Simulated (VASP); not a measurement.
Set up this calculation in VASP 6.6.1, as the native input.

```
Task                   : single point
Functional             : r2SCAN
Potentials or basis    : VASP PAW PBE potentials, release 64 (Ga_d, Ir)
Cutoff                 : 520 eV
k mesh                 : 16 × 16 × 16
Occupations            : gaussian, width 0.15 eV
Spin                   : no spin polarisation
Dipole correction      : no
Further INCAR settings : ALGO = Normal; EDIFF = 1e-06; NBANDS = 18
```

Crystal: GaIr.

```xyz
2
Lattice="2.8838 0.0000 0.0000 0.0000 2.8838 0.0000 0.0000 0.0000 2.7637" Properties=species:S:1:pos:R:3 pbc="T T T"
Ga    0.0000    0.0000    0.0000
Ir    1.4419    1.4419    1.3818
```

This cell differs from its parent crystal: strain -0.040 along x and y, -0.080 along z.

One way to write it, as run:

POSCAR

```
GaIr
1.0
    2.8838400000      0.0000000000      0.0000000000
    0.0000000000      2.8838400000      0.0000000000
    0.0000000000      0.0000000000      2.7636800000
Ga Ir
1 1
Direct
    0.0000000000      0.0000000000      0.0000000000
    0.5000000000      0.5000000000      0.5000000000
```

INCAR.step1

```
SYSTEM = GaIr
PREC = Accurate
ENCUT = 520
ISMEAR = 0
SIGMA = 0.15
LREAL = .FALSE.
LASPH = .TRUE.
NELM = 100
NBANDS = 18
GGA = PE
ALGO = Normal
EDIFF = 1E-4
LWAVE = .TRUE.
LCHARG = .FALSE.
```

INCAR.step2

```
SYSTEM = GaIr
PREC = Accurate
ENCUT = 520
EDIFF = 1E-6
ISMEAR = 0
SIGMA = 0.15
LREAL = .FALSE.
LASPH = .TRUE.
NELM = 100
ALGO = Normal
ISIF = 2
LWAVE = .FALSE.
LCHARG = .FALSE.
METAGGA = R2SCAN
LMIXTAU = .TRUE.
NBANDS = 18
ISTART = 1
```

KPOINTS

```
regular mesh
0
G
  16 16 16
  0 0 0
```

Potentials or basis: VASP PAW PBE potentials, release 64 (Ga_d, Ir).

The run is started by

```bash
$ cat potpaw_PBE.64/Ga_d/POTCAR potpaw_PBE.64/Ir/POTCAR > POTCAR
$ cp INCAR.step1 INCAR
$ mpirun -np 1 vasp_std > vasp.out
$ cp INCAR.step2 INCAR
$ mpirun -np 1 vasp_std > vasp.out
```

Results of the run:

| Item | Value |
| --- | --- |
| Pressure | 75.0 GPa |
| Band gap on the k mesh | zero (bands 11 and 12 overlap by 1.37 eV) |

Caveat: the cell differs from its parent crystal (strain -0.040 along x and y, -0.080 along z); the stress differs along the axes, from 71 to 83 GPa; the PAW data sets were made with another functional, which shifts forces and pressure a little; spin-orbit coupling is left out, which moves the levels of the heavy elements.

Wall time 3.8 min on 1 thread of Intel(R) Xeon(R) Platinum 8488C (Sapphire Rapids), on a shared host, peak memory 0.29 GiB.
